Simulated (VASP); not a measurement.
A run of VASP 6.6.1:

The input INCAR:

```
ALGO = Fast ; EDIFF = 1E-7
ENCUT = 520 ; GGA = PE
ISIF = 2 ; ISMEAR = -1
LASPH = True ; LCHARG = False
LREAL = False ; LWAVE = False
NBANDS = 56 ; NELM = 100
PREC = Accurate ; SIGMA = 0.0816
```

File KPOINTS:

```
k-points
0
Gamma
  6 6 6
```

File POSCAR:

```
ZnAg
1.0
   -3.1560000000      3.1560000000      3.1560000000
    3.1560000000     -3.1560000000      3.1560000000
    3.1560000000      3.1560000000     -3.1560000000
Zn Ag
4 4
Direct
    0.5000000000      0.0000000000      0.0000000000
    0.0000000000      0.5000000000      0.0000000000
    0.0000000000      0.0000000000      0.5000000000
    0.5000000000      0.5000000000      0.5000000000
    0.0000000000      0.0000000000      0.0000000000
    0.5000000000      0.5000000000      0.0000000000
    0.5000000000      0.0000000000      0.5000000000
    0.0000000000      0.5000000000      0.5000000000
```

Potentials or basis: VASP PAW PBE potentials, release 64 (Zn, Ag).

The run is started by

```console
$ cat potpaw_PBE.64/Zn/POTCAR potpaw_PBE.64/Ag/POTCAR > POTCAR
$ mpirun -np 1 vasp_std > vasp.out
```

Hardware: 1 thread of AMD EPYC 7R43 64-Core Processor (Zen 3), with other jobs on the host.

Question: Estimate the wall time of this run.

Answer: Run time: 4.4 min on 1 thread of AMD EPYC 7R43 64-Core Processor (Zen 3), on a shared host, peak memory 0.27 GiB. Counts: scf iterations 18, k points 16.
